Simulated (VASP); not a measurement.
# SrMg (Pm-3m) in VASP: notebook

Runs on SrMg. Level: PBEsol. Tasks: relaxation of cell and atoms.

All numbers are computed with VASP 6.6.1; they aren't measurements. Logs are shortened: lines on timing, memory, paths and dates and some standing lists are left out, and cuts for length are marked.

**1. The cell of the first run**

The structure is cubic, space group Pm-3m (No. 221). Conventional cell: a = 4.132 Å, b = 4.132 Å, c = 4.132 Å, α = 90.00°, β = 90.00°, γ = 90.00°. Within 4.7 Å of Sr (site symmetry m-3m) lie 8 Mg at 3.58 Å and 6 Sr at 4.13 Å. Mg (site symmetry m-3m) has 8 Sr at 3.58 Å and 6 Mg at 4.13 Å within 4.7 Å.

**2. Relaxation of cell and atoms, PBEsol, target pressure 10 GPa, at which the enthalpy is minimised**

INCAR reads:

```
ALGO = Normal ; EDIFF = 1E-6
EDIFFG = -0.002 ; ENCUT = 600
GGA = PS ; IBRION = 2
ISIF = 3 ; ISMEAR = -1
LASPH = T ; LCHARG = F
LREAL = F ; LWAVE = F
NELM = 100 ; NSW = 100
PREC = Accurate ; PSTRESS = 100.0
SIGMA = 0.1
```

KPOINTS reads:

```
k-points
0
Gamma
  12 12 12
```

POSCAR reads:

```
SrMg
1.0
    4.1317823837      0.0000000000      0.0000000000
    0.0000000000      4.1317823837      0.0000000000
    0.0000000000      0.0000000000      4.1317823837
Sr Mg
1 1
Direct
    0.5000000000      0.5000000000      0.5000000000
    0.0000000000      0.0000000000      0.0000000000
```

Potentials or basis: VASP PAW PBE potentials, release 64 (Sr_sv, Mg).

On the command line:

```
$ cat potpaw_PBE.64/Sr_sv/POTCAR potpaw_PBE.64/Mg/POTCAR > POTCAR
$ mpirun -np 1 vasp_std > vasp.out
```

OUTCAR:

```text
EDIFF = 1E-6
   EDIFFG = -0.002
   ENCUT = 600
   GGA = PS
   IBRION = 2
   ISIF = 3
   ISMEAR = -1
   LASPH = T
   LREAL = F
   NELM = 100
   NSW = 100
   PREC = Accurate
   PSTRESS = 100.0

 ion  position               nearest neighbor table
   1  0.500  0.500  0.500-   2 3.58   2 3.58   2 3.58   2 3.58   2 3.58   2 3.58   2 3.58   2 3.58

   2  0.000  0.000  0.000-   1 3.58   1 3.58   1 3.58   1 3.58   1 3.58   1 3.58   1 3.58   1 3.58

  LATTYP: Found a simple cubic cell.
 ALAT       =     4.1317823837

  Lattice vectors:

 A1 = (   4.1317823837,   0.0000000000,   0.0000000000)
 A2 = (   0.0000000000,   4.1317823837,   0.0000000000)
 A3 = (   0.0000000000,   0.0000000000,   4.1317823837)

Analysis of symmetry for initial positions (statically):
=====================================================================
 Subroutine PRICEL returns:
 Original cell was already a primitive cell.

 Routine SETGRP: Setting up the symmetry group for a
 simple cubic supercell.

 Subroutine GETGRP returns: Found 48 space group operations
 (whereof 48 operations were pure point group operations)
 out of a pool of 48 trial point group operations.

The static configuration has the point symmetry O_h .

Analysis of symmetry for dynamics (positions and initial velocities):
=====================================================================
 Subroutine PRICEL returns:
 Original cell was already a primitive cell.

 Routine SETGRP: Setting up the symmetry group for a
 simple cubic supercell.

 Subroutine GETGRP returns: Found 48 space group operations
 (whereof 48 operations were pure point group operations)
 out of a pool of 48 trial point group operations.

The dynamic configuration has the point symmetry O_h .

 Subroutine INISYM returns: Found 48 space group operations
 (whereof 48 operations are pure point group operations),
 and found     1 'primitive' translations

----------------------------------------------------------------------------------------

                                     Primitive cell

  volume of cell :      70.5362

  direct lattice vectors                    reciprocal lattice vectors
     4.131782384  0.000000000  0.000000000     0.242026299  0.000000000  0.000000000
     0.000000000  4.131782384  0.000000000     0.000000000  0.242026299  0.000000000
     0.000000000  0.000000000  4.131782384     0.000000000  0.000000000  0.242026299

  length of vectors
     4.131782384  4.131782384  4.131782384     0.242026299  0.242026299  0.242026299

  position of ions in fractional coordinates (direct lattice)
     0.500000000  0.500000000  0.500000000
     0.000000000  0.000000000  0.000000000

  ion indices of the primitive-cell ions
   primitive index   ion index
                 1           1
                 2           2

----------------------------------------------------------------------------------------

 KPOINTS: k-points

Automatic generation of k-mesh.
 Grid dimensions read from file:
 generate k-points for:   12   12   12

 Generating k-lattice:

  Cartesian coordinates                     Fractional coordinates (reciprocal lattice)
     0.020168858  0.000000000  0.000000000     0.083333333  0.000000000  0.000000000
     0.000000000  0.020168858  0.000000000     0.000000000  0.083333333  0.000000000
     0.000000000  0.000000000  0.020168858     0.000000000  0.000000000  0.083333333

  Length of vectors
     0.020168858  0.020168858  0.020168858

  Shift w.r.t. Gamma in fractional coordinates (k-lattice)
     0.000000000  0.000000000  0.000000000

 Subroutine IBZKPT returns following result:
 ===========================================

 Found     84 irreducible k-points:

 Following reciprocal coordinates:
            Coordinates               Weight
  0.000000  0.000000  0.000000      1.000000
  0.083333  0.000000  0.000000      6.000000
  0.166667  0.000000  0.000000      6.000000
  0.250000  0.000000  0.000000      6.000000
  0.333333  0.000000  0.000000      6.000000
  0.416667  0.000000  0.000000      6.000000
[... 16 lines left out ...]
  0.333333  0.333333  0.000000     12.000000
  0.416667  0.333333  0.000000     24.000000
 [... further k-points ...]
   k-points           NKPTS =     84   k-points in BZ     NKDIM =     84   number of bands    NBANDS=     10
   number of dos      NEDOS =    301   number of ions     NIONS =      2
   total plane-waves  NPLWV =  46656
   dimension x,y,z NGX =    36 NGY =   36 NGZ =   36
   dimension x,y,z NGXF=    72 NGYF=   72 NGZF=   72
   ions per type =               1   1
   NGX,Y,Z   is equivalent  to a cutoff of  14.48, 14.48, 14.48 a.u.
   NGXF,Y,Z  is equivalent  to a cutoff of  28.97, 28.97, 28.97 a.u.
 SYSTEM =  unknown system
   PREC   = accura    normal or accurate (medium, high low for compatibility)
   ISTART =      0    job   : 0-new  1-cont  2-samecut
   ICHARG =      2    charge: 1-file 2-atom 10-const
   ISPIN  =      1    spin polarized calculation?
   LNONCOLLINEAR =      F non collinear calculations
   LSORBIT =      F    spin-orbit coupling
   LASPH  =      T    aspherical Exc in radial PAW
   ENCUT  =  600.0 eV  44.10 Ry    6.64 a.u.   8.25  8.25  8.25*2*pi/ulx,y,z
   NELM   =    100;   NELMIN=  2; NELMDL= -5     # of ELM steps
   EDIFF  = 0.1E-05   stopping-criterion for ELM
   LREAL  =      F    real-space projection
   EDIFFG = -.2E-02   stopping-criterion for IOM
   NSW    =    100    number of steps for IOM
   IBRION =      2    ionic relax: 0-MD 1-quasi-New 2-CG
   NFREE  =      1    steps in history (QN), initial steepest desc. (CG)
   ISIF   =      3    stress and relaxation
   ISYM   =      2    0-nonsym 1-usesym 2-fastsym
   POTIM  = 0.5000    time-step for ionic-motion
   TEBEG  =    0.0;   TEEND  =   0.0 temperature during run
   PSTRESS=  100.0 pullay stress
   NELECT =      12.0000    total number of electrons
   NUPDOWN=      -1.0000    fix difference up-down
   EMIN   =  10.00;   EMAX   =-10.00  energy-range for DOS
   EFERMI =   0.00;   METHOD = LEGACY
   ISMEAR =    -1;   SIGMA  =   0.10  broadening in eV -4-tet -1-fermi 0-gaus
   EFERMI_NEDOS =   21; number of points for ismear=-14 and -15
   IALGO  =     38    algorithm
   IMIX   =      4    mixing-type and parameters
     AMIX     =   0.40;   BMIX     =  1.00
     AMIX_MAG =   1.60;   BMIX_MAG =  1.00
  volume/ion in A,a.u.               =      35.27       238.00
  Fermi-wavevector in a.u.,A,eV,Ry     =   0.907119  1.714207 11.195767  0.822866
  Thomas-Fermi vector in A             =   2.030889
   LORBIT       =      0    0 simple, 1 ext, 2 COOP (PROOUT), +10 PAW based schemes
   GGA     = PS    functional components
   LHFCALC =     F    Hartree Fock is set to
   AEXX    =    0.0000 exact exchange contribution
   IVDW    =     0    specifies the selected vdW correction
   LEPSILON=     F    determine dielectric tensor
   LRPA    =     F    only Hartree local field effects (RPA)
 conjugate gradient relaxation of ions
 non-spin polarized calculation
  energy-cutoff  :      600.00
  volume of cell :       70.54
 maximum number of plane-waves:      2375
 NGX is ok and might be reduce to    36
   NGX = 17   NGY = 17   NGZ = 17

--------------------------------------- Ionic step        1  -------------------------------------------

 number of electron      12.0000000 magnetization

 Free energy of the ion-electron system (eV)
  ---------------------------------------------------
  ext. energy  EPLUGINS =         0.00000000
  ---------------------------------------------------
  free energy    TOTEN  =        -3.71281447 eV

  energy without entropy =       -3.65365096  energy(sigma->0) =       -3.68323271

------------------------ aborting loop because EDIFF is reached ----------------------------------------

  FORCE on cell =-STRESS in cart. coord.  units (eV):
  Direction    XX          YY          ZZ          XY          YZ          ZX
  --------------------------------------------------------------------------------------
  -------------------------------------------------------------------------------------
  Total        0.0097959      0.0097959      0.0097959      0.0000000      0.0000000      0.0000000
  in kB        0.2225066      0.2225066      0.2225066      0.0000000      0.0000000      0.0000000
  external PRESSURE =     -99.7774934 kB  Pullay stress =     100.0000000 kB
[... 23 lines left out ...]
  enthalpy is  TOTEN    =         0.6897095795 eV   P V=        4.4025240445

--------------------------------------- Ionic step        2  -------------------------------------------

 number of electron      12.0000000 magnetization

 E-fermi :   3.4775     XC(G=0):  -9.3139

 val. band max:        3.4753289622   @ k =   0.2500   0.2500   0.0000
 cond. band min:       3.4777006527   @ k =   0.5000   0.5000   0.1667
 fundamental gap:      0.0023716905
 Fermi energy:         3.4775234484

 k-point     1 :       0.0000    0.0000    0.0000
  band No.  band energies     occupation
      1     -31.6935      2.00000
      2     -13.6380      2.00000
      3     -13.6380      2.00000
      4     -13.6380      2.00000
      5      -2.1067      2.00000
      6       3.8791      0.03541
      7       3.8791      0.03541
      8       8.7466      0.00000
      9       8.7466      0.00000
     10       8.7466      0.00000
[... 287 lines left out ...]
 k-point    24 :       0.4167    0.3333    0.0000
  band No.  band energies     occupation
      1     -31.6343      2.00000
      2     -14.0585      2.00000
      3     -13.9567      2.00000
      4     -13.5569      2.00000
      5       0.7672      2.00000
      6       2.6211      1.99962
      7       4.1346      0.00280
      8       5.3638      0.00000
      9       6.7494      0.00000
     10       7.3603      0.00000

 [... further k-points ...]

------------------------ aborting loop because EDIFF is reached ----------------------------------------

  FORCE on cell =-STRESS in cart. coord.  units (eV):
  Direction    XX          YY          ZZ          XY          YZ          ZX
  --------------------------------------------------------------------------------------
  -------------------------------------------------------------------------------------
  Total        4.0950347      4.0950347      4.0950347      0.0000000     -0.0000000     -0.0000000
  in kB      130.1615510    130.1615510    130.1615510      0.0000000     -0.0000000     -0.0000000
  external PRESSURE =      30.1615510 kB  Pullay stress =     100.0000000 kB
[... 55 lines left out ...]
  FREE ENERGIE OF THE ION-ELECTRON SYSTEM (eV)
  ---------------------------------------------------
  free  energy   TOTEN  =        -3.2694676168 eV

  energy  without entropy=       -3.2249013499  energy(sigma->0) =       -3.24718448

  enthalpy is  TOTEN    =         0.0405032649 eV   P V=        3.3099708817

[... ionic steps 4 to 13 ...]

--------------------------------------- Ionic step       14  -------------------------------------------

 number of electron      12.0000000 magnetization

------------------------ aborting loop because EDIFF is reached ----------------------------------------

  FORCE on cell =-STRESS in cart. coord.  units (eV):
  Direction    XX          YY          ZZ          XY          YZ          ZX
  --------------------------------------------------------------------------------------
  -------------------------------------------------------------------------------------
  Total        3.2670541      3.2670541      3.2670541     -0.0000000      0.0000000     -0.0000000
  in kB       98.2427775     98.2427775     98.2427775     -0.0000000      0.0000000     -0.0000000
  external PRESSURE =      -1.7572225 kB  Pullay stress =     100.0000000 kB
[... 61 lines left out ...]
  enthalpy is  TOTEN    =         0.0405124176 eV   P V=        3.3223234930

--------------------------------------- Ionic step       16  -------------------------------------------

 number of electron      12.0000000 magnetization

 Free energy of the ion-electron system (eV)
  ---------------------------------------------------
  ext. energy  EPLUGINS =         0.00000000
  ---------------------------------------------------
  free energy    TOTEN  =        -3.27551870 eV

  energy without entropy =       -3.23089198  energy(sigma->0) =       -3.25320534

 E-fermi :   3.2071     XC(G=0):  -9.1177

 val. band max:        3.1789463621   @ k =   0.3333   0.3333   0.2500
 cond. band min:       3.2239430204   @ k =   0.2500   0.2500   0.0000
 fundamental gap:      0.0449966583
 Fermi energy:         3.2071444884

 k-point     1 :       0.0000    0.0000    0.0000
  band No.  band energies     occupation
      1     -32.0416      2.00000
      2     -13.9987      2.00000
      3     -13.9987      2.00000
      4     -13.9987      2.00000
      5      -2.2721      2.00000
      6       3.6952      0.01507
      7       3.6952      0.01507
      8       8.2086      0.00000
      9       8.2086      0.00000
     10       8.2086      0.00000
[... 287 lines left out ...]
 k-point    24 :       0.4167    0.3333    0.0000
  band No.  band energies     occupation
      1     -31.9942      2.00000
      2     -14.3557      2.00000
      3     -14.2694      2.00000
      4     -13.9306      2.00000
      5       0.5267      2.00000
      6       2.3449      1.99964
      7       3.7791      0.00654
      8       5.0324      0.00000
      9       6.4160      0.00000
     10       7.0139      0.00000

 [... further k-points ...]

------------------------ aborting loop because EDIFF is reached ----------------------------------------

  FORCE on cell =-STRESS in cart. coord.  units (eV):
  Direction    XX          YY          ZZ          XY          YZ          ZX
  --------------------------------------------------------------------------------------
  -------------------------------------------------------------------------------------
  Total        3.3160719      3.3160719      3.3160719      0.0000000     -0.0000000      0.0000000
  in kB      100.0022963    100.0022963    100.0022963      0.0000000     -0.0000000      0.0000000
  external PRESSURE =       0.0022963 kB  Pullay stress =     100.0000000 kB
[... 17 lines left out ...]
  FREE ENERGIE OF THE ION-ELECTRON SYSTEM (eV)
  ---------------------------------------------------
  free  energy   TOTEN  =        -3.2755186954 eV

  energy  without entropy=       -3.2308919759  energy(sigma->0) =       -3.25320534

  enthalpy is  TOTEN    =         0.0404770981 eV   P V=        3.3159957935

 reached required accuracy - stopping structural energy minimisation
```

Wall time 9.2 min (1 thread of Oxide Virtual Turin-like, shared host); peak memory 0.25 GiB.

Results:

```yaml
Free_energy: -3.2755 eV
Relaxed_volume: 26.56 Å³/atom
Relaxed_cell: a = 3.759 Å, b = 3.759 Å, c = 3.759 Å, α = 90.00°, β = 90.00°, γ = 90.00°
Space_group_after_relaxing_to_0.1_Å: Pm-3m (No. 221)
Energy_change_on_relaxing_the_run_minimises_the_enthalpy: +218.6 meV/atom
Ionic_steps: 16
Pressure_after_relaxing: 10.0 GPa
Band_gap_on_the_k_mesh: zero (bands 6 and 7 overlap by 1.60 eV)
```

The path:
| step | energy change (eV) | largest force (eV/Å) | pressure (GPa) | volume (Å³) |
| --- | --- | --- | --- | --- |
| 1 | 0.0000 | 0.0000 | 0.02 | 70.54 |
| 2 | 0.6318 | 0.0000 | 13.02 | 50.41 |
| 3 | 0.4433 | 0.0000 | 10.09 | 53.03 |
| 4 | 0.4236 | 0.0000 | 9.78 | 53.35 |
| 5 | 0.4239 | 0.0000 | 9.77 | 53.34 |
| 6 | 0.4248 | 0.0000 | 9.78 | 53.33 |
| 7 | 0.4248 | 0.0000 | 9.79 | 53.33 |
| 8 | 0.4248 | 0.0000 | 9.79 | 53.33 |
| 9 | 0.4249 | 0.0000 | 9.79 | 53.33 |
| 10 | 0.4250 | 0.0000 | 9.79 | 53.33 |
| 11 | 0.4252 | 0.0000 | 9.79 | 53.32 |
| 12 | 0.4255 | 0.0000 | 9.78 | 53.32 |
| 13 | 0.4263 | 0.0000 | 9.81 | 53.31 |
| 14 | 0.4279 | 0.0000 | 9.82 | 53.28 |
| 15 | 0.4310 | 0.0000 | 9.90 | 53.23 |
| 16 | 0.4373 | 0.0000 | 10.00 | 53.13 |

Final structure:
```xyz
2
Lattice="3.7593 0.0000 0.0000 0.0000 3.7593 0.0000 0.0000 0.0000 3.7593" Properties=species:S:1:pos:R:3 pbc="T T T"
Sr    1.8797    1.8797    1.8797
Mg    0.0000    0.0000    0.0000
```

Levels at points of the mesh, in eV from the Fermi level:
| k point | band 2 | band 3 | band 4 | band 5 | band 6 | band 7 | band 8 | band 9 | band 10 |
| --- | --- | --- | --- | --- | --- | --- | --- | --- | --- |
| (0.00, 0.00, 0.00) | -17.21 | -17.21 | -17.21 | -5.48 | 0.49 | 0.49 | 5.00 | 5.00 | 5.00 |
| (0.50, 0.00, 0.00) | -17.65 | -17.16 | -17.16 | -2.56 | -2.50 | 1.64 | 2.52 | 2.52 | 5.47 |
| (0.50, 0.50, 0.00) | -17.57 | -17.57 | -17.13 | -2.56 | 0.41 | 0.41 | 0.43 | 3.44 | 3.44 |
| (0.50, 0.50, 0.50) | -17.51 | -17.51 | -17.51 | -1.00 | -1.00 | -1.00 | 1.67 | 4.41 | 4.41 |

Caveat: the cell is relaxed towards a set pressure, so the run minimises the enthalpy, not the energy; the volume moved by over 15 % at a fixed basis, so the end points are rough; the PAW data sets were made with another functional, which shifts forces and pressure a little.

(Part 1 of 2 ends here.)

The gap in the log of VASP goes by the Fermi energy; the results here count the filled bands.